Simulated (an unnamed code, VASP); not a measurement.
# K2Te in two plane-wave programs, part 2 of 2

One calculation is typed for both programs; each brings its own data sets. How far apart do they land? The cell is taken from a series of runs on this material, whose earlier steps may have relaxed, scaled, displaced or heated it; both programs get it as it stands.

VASP 6.6.1 and the unnamed code.

So far: Set-up; the unnamed code: relaxation of cell and atoms, PBEsol, spin-orbit coupling.

**3. VASP: relaxation of cell and atoms, PBEsol, spin-orbit coupling**

Level of this step: VASP Kohn-Sham DFT of a periodic cell, PBEsol, spin-orbit coupling, VASP PAW PBE potentials, recommended; plane waves and PAW (K_sv, Te) (VASP).

The same cell, functional, mesh and smearing now go to VASP, with its own data sets.

Lines of VASP's logs that name or quote its potential files are left out.

Input file INCAR:

```
ALGO     = Normal         # electronic algorithm
EDIFF    = 1E-6           # SCF threshold, eV
EDIFFG   = -0.005         # ionic threshold
ENCUT    = 600            # plane-wave cutoff, eV
GGA      = PS             # functional
GGA_COMPAT= F            
IBRION   = 2              # ionic algorithm
ISIF     = 3              # what is computed and relaxed
ISMEAR   = 0              # smearing method
LASPH    = T              # aspherical terms in the spheres
LCHARG   = F              # write CHGCAR
LNONCOLLINEAR= T              # non-collinear magnetism
LORBIT   = 11             # projections on sites
LORBMOM  = T            
LREAL    = F              # projectors in reciprocal space
LSORBIT  = T              # spin-orbit coupling
LWAVE    = F              # write WAVECAR
MAGMOM   = 0 0 0 0 0 0 0 0 0 # initial moments
NELM     = 150            # most SCF steps
NSW      = 80             # ionic steps
PREC     = Accurate       # precision mode
SIGMA    = 0.02           # smearing width, eV
```

Input file POSCAR:

```
K2Te
1.0
    0.0000000000      4.0760000000      4.0760000000
    4.0760000000      0.0000000000      4.0760000000
    4.0760000000      4.0760000000      0.0000000000
K Te
2 1
Direct
    0.2500000000      0.2500000000      0.2500000000
    0.7500000000      0.7500000000      0.7500000000
    0.0000000000      0.0000000000      0.0000000000
```

Input file KPOINTS:

```
k-points
0
Gamma
  6 6 6
```

The projector-augmented-wave data sets are K_sv and Te (PBE family, release 64).

Started as:

```bash
> mpirun -np 1 vasp_ncl > vasp.out
```

Numbers of over 12 decimals in the logs are rounded to 6 here.

Log:

```text
[banner, memory and clock lines left out]
POSCAR found type information on POSCAR K Te
 POSCAR found :  2 types and       3 ions
|                                                                             |
|                                                                             |
|     You enforced a specific xc type in the INCAR file but a different       |
|     [... a line on the potential file left out ...]
|     I HOPE YOU KNOW WHAT YOU ARE DOING!                                     |
|                                                                             |

 LDA part: xc-table for (Slater+PW92), standard interpolation
 POSCAR, INCAR and KPOINTS ok, starting setup
 FFT: planning ... GRIDC
 FFT: planning ... GRID_SOFT
 FFT: planning ... GRID
 WAVECAR not read
 entering main loop
N       E                     dE             d eps       ncg     rms          rms(c)
DAV:   1     0.179142090667E+03    0.17914E+03   -0.10709E+04  1024   0.139E+03
DAV:   2     0.580977853778E+01   -0.17333E+03   -0.16461E+03  1200   0.360E+02
DAV:   3    -0.884310658839E+01   -0.14653E+02   -0.14596E+02  1536   0.869E+01
DAV:   4    -0.950331201373E+01   -0.66021E+00   -0.65773E+00  1552   0.178E+01
DAV:   5    -0.954137630683E+01   -0.38064E-01   -0.38063E-01  1472   0.288E+00    0.523E+00
DAV:   6    -0.896565333084E+01    0.57572E+00   -0.82409E-01  1104   0.377E+00    0.398E+00
DAV:   7    -0.886762616120E+01    0.98027E-01   -0.46133E-01  1264   0.254E+00    0.262E+00
DAV:   8    -0.887871915995E+01   -0.11093E-01   -0.76950E-02  1512   0.107E+00    0.128E+00
DAV:   9    -0.888466930539E+01   -0.59501E-02   -0.13311E-02  1104   0.687E-01    0.247E-01
DAV:  10    -0.888542390198E+01   -0.75460E-03   -0.20094E-03  1368   0.209E-01    0.147E-01
DAV:  11    -0.888659696794E+01   -0.11731E-02   -0.53489E-04  1072   0.108E-01    0.853E-02
DAV:  12    -0.888741298151E+01   -0.81601E-03   -0.77973E-04  1080   0.125E-01    0.218E-02
DAV:  13    -0.888747048580E+01   -0.57504E-04   -0.52422E-05  1504   0.312E-02    0.123E-02
DAV:  14    -0.888748986821E+01   -0.19382E-04   -0.32427E-05  1072   0.237E-02    0.427E-03
DAV:  15    -0.888749018950E+01   -0.32129E-06   -0.55850E-07   952   0.394E-03
   1 F= -.88874902E+01 E0= -.88874902E+01  d E =-.888749E+01  mag=    -0.0000    -0.0000     0.0000
       N       E                     dE             d eps       ncg     rms          rms(c)
DAV:   1    -0.890240922183E+01   -0.14919E-01   -0.34562E-01  1216   0.562E+00    0.771E-01
DAV:   2    -0.889223559045E+01    0.10174E-01   -0.30406E-02  1368   0.162E+00    0.363E-01
DAV:   3    -0.888880002879E+01    0.34356E-02   -0.95983E-03  1456   0.784E-01    0.293E-01
DAV:   4    -0.888884938023E+01   -0.49351E-04   -0.57051E-04  1552   0.102E-01    0.184E-01
DAV:   5    -0.888893152078E+01   -0.82141E-04   -0.86255E-05  1608   0.442E-02    0.509E-02
DAV:   6    -0.888894545910E+01   -0.13938E-04   -0.19084E-04  1704   0.826E-02    0.167E-02
DAV:   7    -0.888894790829E+01   -0.24492E-05   -0.39131E-06  1112   0.120E-02    0.102E-02
DAV:   8    -0.888895210384E+01   -0.41955E-05   -0.15458E-06   792   0.964E-03    0.206E-03
DAV:   9    -0.888895206910E+01    0.34746E-07   -0.11629E-07   800   0.385E-03
   2 F= -.88889521E+01 E0= -.88889521E+01  d E =-.146188E-02  mag=     0.0000     0.0000    -0.0000
       N       E                     dE             d eps       ncg     rms          rms(c)
DAV:   1    -0.889799751935E+01   -0.90454E-02   -0.22374E-01  1216   0.453E+00    0.625E-01
DAV:   2    -0.889143440411E+01    0.65631E-02   -0.19719E-02  1368   0.130E+00    0.293E-01
DAV:   3    -0.888920349680E+01    0.22309E-02   -0.61587E-03  1456   0.629E-01    0.237E-01
DAV:   4    -0.888923458018E+01   -0.31083E-04   -0.37579E-04  1560   0.830E-02    0.150E-01
DAV:   5    -0.888928867711E+01   -0.54097E-04   -0.56832E-05  1616   0.348E-02    0.412E-02
DAV:   6    -0.888929876117E+01   -0.10084E-04   -0.12587E-04  1704   0.672E-02    0.134E-02
DAV:   7    -0.888930045965E+01   -0.16985E-05   -0.26011E-06  1088   0.983E-03    0.824E-03
DAV:   8    -0.888930363342E+01   -0.31738E-05   -0.10539E-06   784   0.800E-03    0.180E-03
DAV:   9    -0.888930356941E+01    0.64012E-07   -0.77927E-08   648   0.317E-03
   3 F= -.88893036E+01 E0= -.88893036E+01  d E =-.181338E-02  mag=     0.0000     0.0000     0.0000
[... lines that VASP prints between these steps are left out, but for these:]
 reached required accuracy - stopping structural energy minimisation
```

From OUTCAR (step 3):

```text
 ion  position               nearest neighbor table
   1  0.250  0.250  0.250-   3 3.53   3 3.53   3 3.53   3 3.53
   2  0.750  0.750  0.750-   3 3.53   3 3.53   3 3.53   3 3.53
   3  0.000  0.000  0.000-   2 3.53   2 3.53   2 3.53   1 3.53   1 3.53   1 3.53   2 3.53   1 3.53

The overall configuration has the point symmetry O_h .

----------------------------------------------------------------------------------------

  volume of cell :     135.4355

  direct lattice vectors                    reciprocal lattice vectors
     0.000000000  4.076000000  4.076000000    -0.122669284  0.122669284  0.122669284
     4.076000000  0.000000000  4.076000000     0.122669284 -0.122669284  0.122669284
     4.076000000  4.076000000  0.000000000     0.122669284  0.122669284 -0.122669284

 Following reciprocal coordinates:
            Coordinates               Weight
  0.000000  0.000000  0.000000      1.000000
  0.166667  0.000000  0.000000      8.000000
  0.333333  0.000000  0.000000      8.000000
  0.500000  0.000000  0.000000      4.000000
  0.166667  0.166667  0.000000      6.000000
  0.333333  0.166667  0.000000     24.000000
  0.500000  0.166667  0.000000     24.000000
 -0.333333  0.166667  0.000000     24.000000
 -0.166667  0.166667  0.000000     12.000000
  0.333333  0.333333  0.000000      6.000000
  0.500000  0.333333  0.000000     24.000000
 -0.333333  0.333333  0.000000     12.000000
  0.500000  0.500000  0.000000      3.000000
[...]
11     -13.0375      1.00000
     12     -13.0375      1.00000
     13     -12.9482      1.00000
     14     -12.9482      1.00000
     15     -12.9457      1.00000
     16     -12.9457      1.00000
     17      -8.5833      1.00000
     18      -8.5833      1.00000
     19      -0.9551      1.00000
     20      -0.9551      1.00000
     21      -0.4729      1.00000
     22      -0.4729      1.00000
     23      -0.1326      1.00000
     24      -0.1326      1.00000
     25       3.3517      0.00000
     26       3.3517      0.00000
     27       4.6107      0.00000
     28       4.6107      0.00000
     29       4.9832      0.00000
     30       4.9832      0.00000
     31       5.3271      0.00000
     32       5.3271      0.00000

 k-point    16 :      -0.3333    0.5000    0.1667
  band No.  band energies     occupation
      1     -29.5046      1.00000
      2     -29.5046      1.00000
      3     -29.4997      1.00000
      4     -29.4997      1.00000
      5     -13.3029      1.00000
      6     -13.3029      1.00000
      7     -13.2853      1.00000
      8     -13.2853      1.00000
      9     -13.0675      1.00000
     10     -13.0675      1.00000
     11     -13.0315      1.00000
     12     -13.0315      1.00000
     13     -12.9404      1.00000
     14     -12.9404      1.00000
     15     -12.9300      1.00000
     16     -12.9300      1.00000
     17      -8.5728      1.00000
     18      -8.5728      1.00000
     19      -1.0019      1.00000
     20      -1.0019      1.00000
     21      -0.4367      1.00000
     22      -0.4367      1.00000
     23      -0.1340      1.00000
     24      -0.1340      1.00000
     25       3.0774      0.00000
     26       3.0774      0.00000
     27       4.4618      0.00000
     28       4.4618      0.00000
     29       5.3257      0.00000
     30       5.3257      0.00000
     31       5.6434      0.00000
     32       5.6434      0.00000

------------------------ aborting loop because EDIFF is reached ----------------------------------------

  FORCE on cell =-STRESS in cart. coord.  units (eV):
  Direction    XX          YY          ZZ          XY          YZ          ZX
  --------------------------------------------------------------------------------------
  augment    -8.97305    -8.97305    -8.97305    -0.00000    -0.00000    -0.00000
  -------------------------------------------------------------------------------------
  Total        0.0021995      0.0021995      0.0021995      0.0000000     -0.0000000      0.0000000
  in kB        0.0264897      0.0264897      0.0264897      0.0000000     -0.0000000      0.0000000
  external PRESSURE =       0.0264897 kB  Pullay stress =       0.0000000 kB

 VOLUME and BASIS-vectors are now :
 -----------------------------------------------------------------------------
  energy-cutoff  :      600.00
  volume of cell :      133.03
      direct lattice vectors                 reciprocal lattice vectors
    -0.000000000  4.051770521  4.051770521    -0.123402843  0.123402843  0.123402843
     4.051770521 -0.000000000  4.051770521     0.123402843 -0.123402843  0.123402843
     4.051770521  4.051770521 -0.000000000     0.123402843  0.123402843 -0.123402843

 POSITION                                       TOTAL-FORCE (eV/Angst)
 -----------------------------------------------------------------------------------
      2.02589      2.02589      2.02589         0.000000      0.000000     -0.000000
      6.07766      6.07766      6.07766        -0.000000     -0.000000      0.000000
      0.00000      0.00000      0.00000         0.000000      0.000000      0.000000
 -----------------------------------------------------------------------------------
    total drift:                               -0.000000     -0.000000     -0.000000

  FREE ENERGIE OF THE ION-ELECTRON SYSTEM (eV)
  ---------------------------------------------------
  free  energy   TOTEN  =        -8.8893035694 eV

  energy  without entropy=       -8.8893035694  energy(sigma->0) =       -8.88930357

 reached required accuracy - stopping structural energy minimisation

 orbital moment (x)

 # of ion     p       d       tot
 ----------------------------------------
  1        -0.000  -0.000  -0.000
  2        -0.000  -0.000  -0.000
  3         0.000   0.000   0.000
 ----------------------------------------
           -0.000  -0.000  -0.000

 orbital moment (y)

 # of ion     p       d       tot
 ----------------------------------------
  1         0.000   0.000   0.000
  2        -0.000   0.000  -0.000
  3         0.000   0.000   0.000
 ----------------------------------------
            0.000   0.000   0.000

 orbital moment (z)

 # of ion     p       d       tot
 ----------------------------------------
  1         0.000   0.000   0.000
  2         0.000   0.000   0.000
  3         0.000   0.000   0.000
 ----------------------------------------
            0.000   0.000   0.000

 Spin-Orbit-Coupling matrix elements

 Ion:    1  E_soc:     -0.0083309
 l=   1
     0.0000000    -0.0013865    -0.0013865
    -0.0013865     0.0000000    -0.0013865
    -0.0013865    -0.0013865     0.0000000
 l=   2
     0.0000000    -0.0000011     0.0000000    -0.0000011    -0.0000009
    -0.0000011     0.0000000    -0.0000007    -0.0000011    -0.0000002
     0.0000000    -0.0000007     0.0000000    -0.0000007     0.0000000
    -0.0000011    -0.0000011    -0.0000007     0.0000000    -0.0000002
    -0.0000009    -0.0000002     0.0000000    -0.0000002     0.0000000
 l=   3
     0.0000000     0.0000000     0.0000000     0.0000000     0.0000000     0.0000000     0.0000000
     0.0000000     0.0000000     0.0000000     0.0000000     0.0000000     0.0000000     0.0000000
     0.0000000     0.0000000     0.0000000     0.0000000     0.0000000     0.0000000     0.0000000
     0.0000000     0.0000000     0.0000000     0.0000000     0.0000000     0.0000000     0.0000000
     0.0000000     0.0000000     0.0000000     0.0000000     0.0000000     0.0000000     0.0000000
     0.0000000     0.0000000     0.0000000     0.0000000     0.0000000     0.0000000     0.0000000
     0.0000000     0.0000000     0.0000000     0.0000000     0.0000000     0.0000000     0.0000000

 Ion:    2  E_soc:     -0.0083309
 l=   1
     0.0000000    -0.0013865    -0.0013865
    -0.0013865     0.0000000    -0.0013865
    -0.0013865    -0.0013865     0.0000000
 l=   2
     0.0000000    -0.0000011     0.0000000    -0.0000011    -0.0000009
    -0.0000011     0.0000000    -0.0000007    -0.0000011    -0.0000002
     0.0000000    -0.0000007     0.0000000    -0.0000007     0.0000000
    -0.0000011    -0.0000011    -0.0000007     0.0000000    -0.0000002
    -0.0000009    -0.0000002     0.0000000    -0.0000002     0.0000000
 l=   3
     0.0000000     0.0000000     0.0000000     0.0000000     0.0000000     0.0000000     0.0000000
     0.0000000     0.0000000     0.0000000     0.0000000     0.0000000     0.0000000     0.0000000
     0.0000000     0.0000000     0.0000000     0.0000000     0.0000000     0.0000000     0.0000000
     0.0000000     0.0000000     0.0000000     0.0000000     0.0000000     0.0000000     0.0000000
     0.0000000     0.0000000     0.0000000     0.0000000     0.0000000     0.0000000     0.0000000
     0.0000000     0.0000000     0.0000000     0.0000000     0.0000000     0.0000000     0.0000000
     0.0000000     0.0000000     0.0000000     0.0000000     0.0000000     0.0000000     0.0000000

 Ion:    3  E_soc:     -0.1871751
 l=   1
     0.0000000    -0.0311930    -0.0311930
    -0.0311930     0.0000000    -0.0311930
    -0.0311930    -0.0311930     0.0000000
 l=   2
     0.0000000    -0.0000010     0.0000000    -0.0000010    -0.0000019
    -0.0000010     0.0000000    -0.0000014    -0.0000010    -0.0000005
     0.0000000    -0.0000014     0.0000000    -0.0000014     0.0000000
    -0.0000010    -0.0000010    -0.0000014     0.0000000    -0.0000005
    -0.0000019    -0.0000005     0.0000000    -0.0000005     0.0000000
 l=   3
     0.0000000     0.0000000     0.0000000     0.0000000     0.0000000     0.0000000     0.0000000
     0.0000000     0.0000000     0.0000000     0.0000000     0.0000000     0.0000000     0.0000000
     0.0000000     0.0000000     0.0000000     0.0000000     0.0000000     0.0000000     0.0000000
     0.0000000     0.0000000     0.0000000     0.0000000     0.0000000     0.0000000     0.0000000
     0.0000000     0.0000000     0.0000000     0.0000000     0.0000000     0.0000000     0.0000000
     0.0000000     0.0000000     0.0000000     0.0000000     0.0000000     0.0000000     0.0000000
     0.0000000     0.0000000     0.0000000     0.0000000     0.0000000     0.0000000     0.0000000

 total charge
# of ion       s       p       d       tot
------------------------------------------
    1        1.965   5.565   0.029   7.558
    2        1.965   5.565   0.029   7.558
    3        1.337   2.100   0.001   3.438
--------------------------------------------------
tot          5.266  13.229   0.058  18.553

 magnetization (x)
# of ion       s       p       d       tot
------------------------------------------
    1        0.000   0.000   0.000   0.000
    2       -0.000   0.000   0.000  -0.000
    3        0.000   0.000   0.000   0.000
--------------------------------------------------
tot         -0.000   0.000   0.000  -0.000

 magnetization (y)
# of ion       s       p       d       tot
------------------------------------------
    1        0.000   0.000  -0.000  -0.000
    2        0.000   0.000   0.000   0.000
    3        0.000  -0.000   0.000  -0.000
--------------------------------------------------
tot          0.000  -0.000  -0.000  -0.000

 magnetization (z)
# of ion       s       p       d       tot
------------------------------------------
    1        0.000   0.000   0.000   0.000
    2        0.000   0.000   0.000   0.000
    3        0.000   0.000   0.000   0.000
--------------------------------------------------
tot          0.000   0.000   0.000   0.000
```

CONTCAR:

```
K2Te
   1.00000000000000
    -0.0000000000000000    4.0517705207291748    4.0517705207291748
     4.0517705207291748   -0.0000000000000000    4.0517705207291748
     4.0517705207291748    4.0517705207291748   -0.0000000000000000
  K               Te
     2     1
Direct
     0.2500000000000000    0.2500000000000000    0.2500000000000000
     0.7500000000000000    0.7500000000000000    0.7500000000000000
     0.0000000000000000    0.0000000000000000    0.0000000000000000
```

**4. Side by side**

Known differences besides the potentials themselves: spin-orbit coupling enters by fully relativistic files in the unnamed code and inside the spheres in VASP; the data sets hold 34 valence electrons in the unnamed code (on its fully relativistic PAW (standard-fr) files) and 24 in VASP; the cutoff is 420 eV in the unnamed code and 600 eV in VASP; the unnamed code makes its cores anew for this functional, VASP keeps those of its PBE data sets; the unnamed code adds a Pulay correction to the stress that steers its cell, VASP none. Total energies have different zeros and are not compared.

Compared:

```
                                         quantity  unnamed   VASP  difference
                                      volume (Å³)  132.51  133.03     -0.40 %
edge a after relaxation, in the typed setting (Å)   5.723   5.730     -0.13 %
```

**5. Results**

| Property | Result |
| --- | --- |
| difference in volume (relaxation of cell and atoms, PBEsol, spin-orbit coupling) | -0.40 % |

The difference in volume is -0.40 % (relaxation of cell and atoms, PBEsol, spin-orbit coupling), within the 1.2 % picked in this series as the mark of a large difference, as far as the stopping tolerances let one tell. The data sets hold unlike numbers of valence electrons (34 in the unnamed code and 24 in VASP), so part of the differences may come from the potentials. Such differences can come from data sets, numerical settings and the points named under the comparisons, not from the functional's error against experiment.

[Lines on the potential files, build, host, timing and source positions are cut from VASP's logs without a mark.]

[Logs are printed without paths, hosts, clocks, repeated set-up lines and the standing remarks that a program may print on its own settings, such as how far it seeks lower states.]

[Hosts, paths, dates, database ids (printed as entryN), source tags and the programs' standing remarks are cut or masked in the printed files.]

[VASP runs that did not converge can be left out without a line of their own.]
